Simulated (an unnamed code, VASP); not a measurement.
# AlRu in two plane-wave programs

One calculation is typed for both programs; each brings its own data sets. How far apart do they land? The cell is taken from a series of runs on this material, whose earlier steps may have relaxed, scaled, displaced or heated it; both programs get it as it stands.

Calculated with the unnamed code; plane waves, with VASP 6.6.1 beside it; LDA.

**1. Starting point**

Symmetry: P4/mmm, No. 123, tetragonal system. The conventional cell has a = 3.072 Å, b = 3.072 Å, c = 2.854 Å, α = 90.00°, β = 90.00°, γ = 90.00°. Nearest to Al lie 8 Ru at 2.60 Å and 2 Al at 2.85 Å. Nearest to Ru lie 8 Al at 2.60 Å and 2 Ru at 2.85 Å. Farther neighbours are not listed.

**2. The unnamed code: zone-centre phonons, LDA**

The unnamed code runs on its PAW soft_1 files.

Second derivatives magnify differences that forces hide, and they need a tight electronic threshold.

input.yaml

```yaml
crystal:
  lattice:
    - [3.0717838963, 0.0, 0.0]
    - [0.0, 3.0717838963, 0.0]
    - [0.0, 0.0, 2.8541128496]
  atoms:
    - { symbol: Al, position: [0.0, 0.0, 0.0] }
    - { symbol: Ru, position: [0.5, 0.5, 0.5] }
kpoints:
  mp_grid: { grid: [16, 16, 16] }
hamiltonian:
  xc: lda
  pseudopotentials: { kind: paw, paw: { folder: soft_1 }, xc_functional: pbe }
scf:
  occupations: { method: methfessel_paxton, width: 0.2 }
output:
  eigenvalues: true
phonons:
  method: dfpt
```

Launch:

```bash
> dft run input.yaml --threads 4 --pin off --max-ram 10240MiB --backend cpu --events-out ev --progress --plain --runs-dir out
```

Numbers of over 12 decimals in the logs are rounded to 6 here.

The log of the run:

```text
zone centre: on kpoints.mp_grid the ground state, and the responses unless they are solved on pairs of k-points, stand on 729 of the mesh's 4096 k-points, reduced under 8 symmetry operations, with k and −k counted as one. Each operation leaves every solved displacement unchanged or reverses it
Engine: dft, aarch64-unknown-linux-gnu
Pseudopotentials: kind: paw
Pseudopotential: Al, paw, valence charge 3, recommended cutoff 420 eV (normal), soft_1/Al.paw
Pseudopotential: Ru, paw, valence charge 16, recommended cutoff 420 eV (normal), soft_1/Ru.paw
Functional definition: SPW92
  exchange = slater_x
  correlation = pw_c
Crystal: 2 atoms, lattice volume = 26.931 Å³
Basis set: ecut = 420 eV, 521 PW (Γ), exchange–correlation on 48×48×40 points (8 copies of the dense FFT grid, shifted against one another)
Bands: 14, of which v1, the nominal top of the filled ones, is band 10 counted from 1 (9 counted from 0)
Symmetry: 16 space group operations
k-points: 729 of 4096 (irreducible under 8 space group operations)
Non-local potential: Al, projectors of the file, l = 0: 2, l = 1: 2, l = 2: 1
Non-local potential: Ru, projectors of the file, l = 0: 3, l = 1: 2, l = 2: 2, l = 3: 1
PAW form: soft (Blöchl's): semilocal exchange-correlation on the pseudo side does not see the compensation charge
PAW frozen core: Al, regenerated for the run's functional, and the local potential with it (the file was generated under x = pbe(κ = 0.804, μ = 0.219515), c = pbe(β = 0.066725))
PAW frozen core: Ru, regenerated for the run's functional, and the local potential with it (the file was generated under x = pbe(κ = 0.804, μ = 0.219515), c = pbe(β = 0.066725))
PAW one-centre angular grid: Al, 110 points (default); XC on 64 Gauss nodes
PAW one-centre angular grid: Ru, 590 points (default); XC on 64 Gauss nodes
Initial density: superposition of atomic densities (chi_scale 0.1, normalization cell, long waves kept (reshape's long-wave potential 0.00 eV rms))
Initial wavefunctions: pseudopotential atomic-orbital guess
Functional: x = slater, c = lda
SCF iter   1: F=—  HF=-6273.460596 eV  |F-HF|=—  |Δ(HF+E_count)|=         —  Δρ=1.15e-1  dr2=4.28e0  ethr=3.10e-3  ⟨swp⟩=4.6  Hψ=48486  notcnv=0
preconditioner: auto → none  [metal: Δε(μ)=0.012 eV  Ē_g=8.670 eV  σ=0.200 eV  W_gap=0.05  n_scr=6 (ndim 8)  ℏωp=23.7 eV  f_vac=0.000  D(μ)=1.48/eV (n_scr^D=18)  sad-step TF]
SCF iter   2: F=—  HF=-6272.775032 eV  |F-HF|=—  |Δ(HF+E_count)|=   6.86e-1  S|Δr|=    0.00e0  Δρ=6.79e-2  dr2=1.57e0  ethr=3.10e-3  ⟨swp⟩=2.9  Hψ=23284  notcnv=0  defer=51
SCF iter   3: F=—  HF=-6272.412312 eV  |F-HF|=—  |Δ(HF+E_count)|=   3.63e-1  S|Δr|=    0.00e0  Δρ=4.12e-3  dr2=5.01e-3  ethr=3.10e-3  ⟨swp⟩=2.1  Hψ=16770  notcnv=0  defer=51
SCF iter   4: F=—  HF=-6272.411528 eV  |F-HF|=—  |Δ(HF+E_count)|=   7.84e-4  S|Δr|=    0.00e0  Δρ=5.53e-4  dr2=1.94e-5  ethr=2.63e-5  ⟨swp⟩=1.2  Hψ=16075  notcnv=0  defer=51
SCF iter   5: F=—  HF=-6272.411538 eV  |F-HF|=—  |Δ(HF+E_count)|=   9.85e-6  S|Δr|=    0.00e0  Δρ=1.19e-4  dr2=1.83e-6  ethr=1.02e-7  ⟨swp⟩=2.2  Hψ=16430  notcnv=0  defer=51
SCF iter   6: F=—  HF=-6272.411538 eV  |F-HF|=—  |Δ(HF+E_count)|=   6.33e-8  S|Δr|=    0.00e0  Δρ=1.75e-5  dr2=4.12e-8  ethr=9.61e-9  ⟨swp⟩=2.0  Hψ=16156  notcnv=0  defer=51
SCF iter   7: F=—  HF=-6272.411538 eV  |F-HF|=—  |Δ(HF+E_count)|=   1.12e-8  S|Δr|=    0.00e0  Δρ=4.80e-6  dr2=5.58e-9  ethr=2.17e-10  ⟨swp⟩=2.4  Hψ=17277  notcnv=0  defer=51
SCF iter   8: F=—  HF=-6272.411538 eV  |F-HF|=—  |Δ(HF+E_count)|=   2.07e-9  S|Δr|=    0.00e0  Δρ=4.06e-7  dr2=2.45e-11  ethr=2.94e-11  ⟨swp⟩=2.9  Hψ=17310  notcnv=0  defer=51
SCF iter   9: F=-6272.411538 eV  HF=-6272.411538 eV  |F-HF|=1.82e-12  |Δ(HF+E_count)|=  5.46e-12  S|Δr|=    0.00e0  Δρ=5.71e-8  dr2=4.76e-13  ethr=1.00e-12  ⟨swp⟩=5.4  Hψ=39257  notcnv=0
SCF 1 converged in 9 iterations: F = -6272.411538 eV  dr2 = 4.76e-13
  greatest PAW one-centre occupation: 1.000 electrons in one spin orbital (limit 2), on the Ru atom at site 1 (counted from 0), in its partial waves of l = 0
DFPT response loops at Γ: preconditioner auto → Kerker (q_TF=auto, 2.574 Å⁻¹) (partly filled bands, converged f_vac=0.000); β = 1.00, the filter's whole step (`scf.mixing.beta` (0.50) is not read by the response loops under this deck's `scf.mixing.preconditioner`; to damp them name `kerker` or `kerker_dos`, under which they read `scf.mixing.beta`, and type it under 1.00, their step now; both keys bind the ground state too); Broyden in place of MSR1
SCF converged after 9 iterations
Stability not checked: this state was not tested for a lower state beside it, because cold or Methfessel-Paxton smearing, or corrected tetrahedra, fill the levels in a way that the test cannot read (fill_not_monotonic; see scf.lower_state_search)
Free energy (F): -6272.411538 eV
Harris-Foulkes:  -6272.411538 eV  (|F-HF|=1.82e-12)
Internal energy: -6272.410728 eV  (E = F + TS)
E sigma→0 (E₀):  -6272.411336 eV
Entropy (-TS):   -0.000810 eV (-0.405 meV/atom)
Fermi energy:    15.657845 eV
Step filling:    the computed levels leave a gap of 0.0000 eV = 0.0 smearing widths at the electron count; against every level under it full and every level over it empty, smearing changes F+E_penalty+E_count by -0.034 meV and its σ→0 estimate by +0.168 meV
--- Per-component energies (eV) ---
  E_band       = -128.344083
  E_kinetic    = 487.848787
  E_local      = -1827.554058  (includes V_loc(G=0)·N_el)
  E_nonlocal   = 431.570716
  E_hartree    = 660.736275
  E_xc         = -208.090213
  E_vxc        = -246.137312  (∫ρ·V_xc dr)
  E_paw        = -3828.831119  (= ΣΔE_a)
  E_vpaw       = -295.545325  (= ΣTr[D̂ρ^β])
  E_aug_tail   = 0.000577  (compensation charges beyond the density's cutoff)
  E_ewald      = -1988.719095
  E_core_change = 0.627401  (= ΣΔE_core)
  E_smearing   = -0.000810  (= −TS)
  E_closure    = -0.000000  (closes the sum)
  Σ components = -6272.411538   (vs F -6272.411538, Δ=0.00e0)
--- Band table (eV; the first three rows and the last of 729) ---
  k-point 0: bands = [... 6 lower, 12.0370, 15.4927, 15.9905, 15.9905, 20.8720, 20.8720, 23.1669, 26.1698]
  k-point 1: bands = [... 6 lower, 12.0844, 15.5063, 15.8558, 15.8558, 21.0513, 21.0513, 22.6196, 26.4884]
  k-point 2: bands = [... 6 lower, 12.2224, 15.5119, 15.5119, 15.5452, 21.5134, 21.5318, 21.5318, 26.0917]
  k-point 728: bands = [... 6 lower, 11.1307, 16.9537, 17.4531, 18.0846, 19.5816, 19.5816, 20.0294, 23.4289]
--- Phonons (Γ-DFPT): 4 representative perturbations + reference, on 729 of 4096 k-points (Σ response iterations 12) ---
  k mesh reduced under 8 symmetry operations, with k and −k counted as one. Each operation leaves every solved displacement unchanged or reverses it
  ASR residual: 7.708e-5 → 0.000e0 eV/Å²; symmetrization residual: 2.206e-6 eV/Å²
  ASR residual per site (eV/Å²): 9.86e-6 7.71e-5
  Γ frequencies (cm⁻¹): 0.00 0.00 0.00 285.72 298.82 298.82
  non-analytic LO–TO correction: not included (Born effective charges unavailable; polar crystals: no LO–TO splitting at Γ)
```

Wall time 22 s (4 threads of Arm Neoverse V2, shared host); peak memory 0.96 GiB.

The column dr2 measures how far the density is from self-consistency, as an energy; F and HF (Harris–Foulkes) agree once it is small.

[end of part 1 of 2]

[Lines on the potential files, build, host, timing and source positions are cut from VASP's logs without a mark.]

[Logs are printed without paths, hosts, clocks, repeated set-up lines and the standing remarks that a program may print on its own settings, such as how far it seeks lower states.]

[Hosts, paths, dates, database ids (printed as entryN), source tags and the programs' standing remarks are cut or masked in the printed files.]

[VASP runs that did not converge can be left out without a line of their own.]
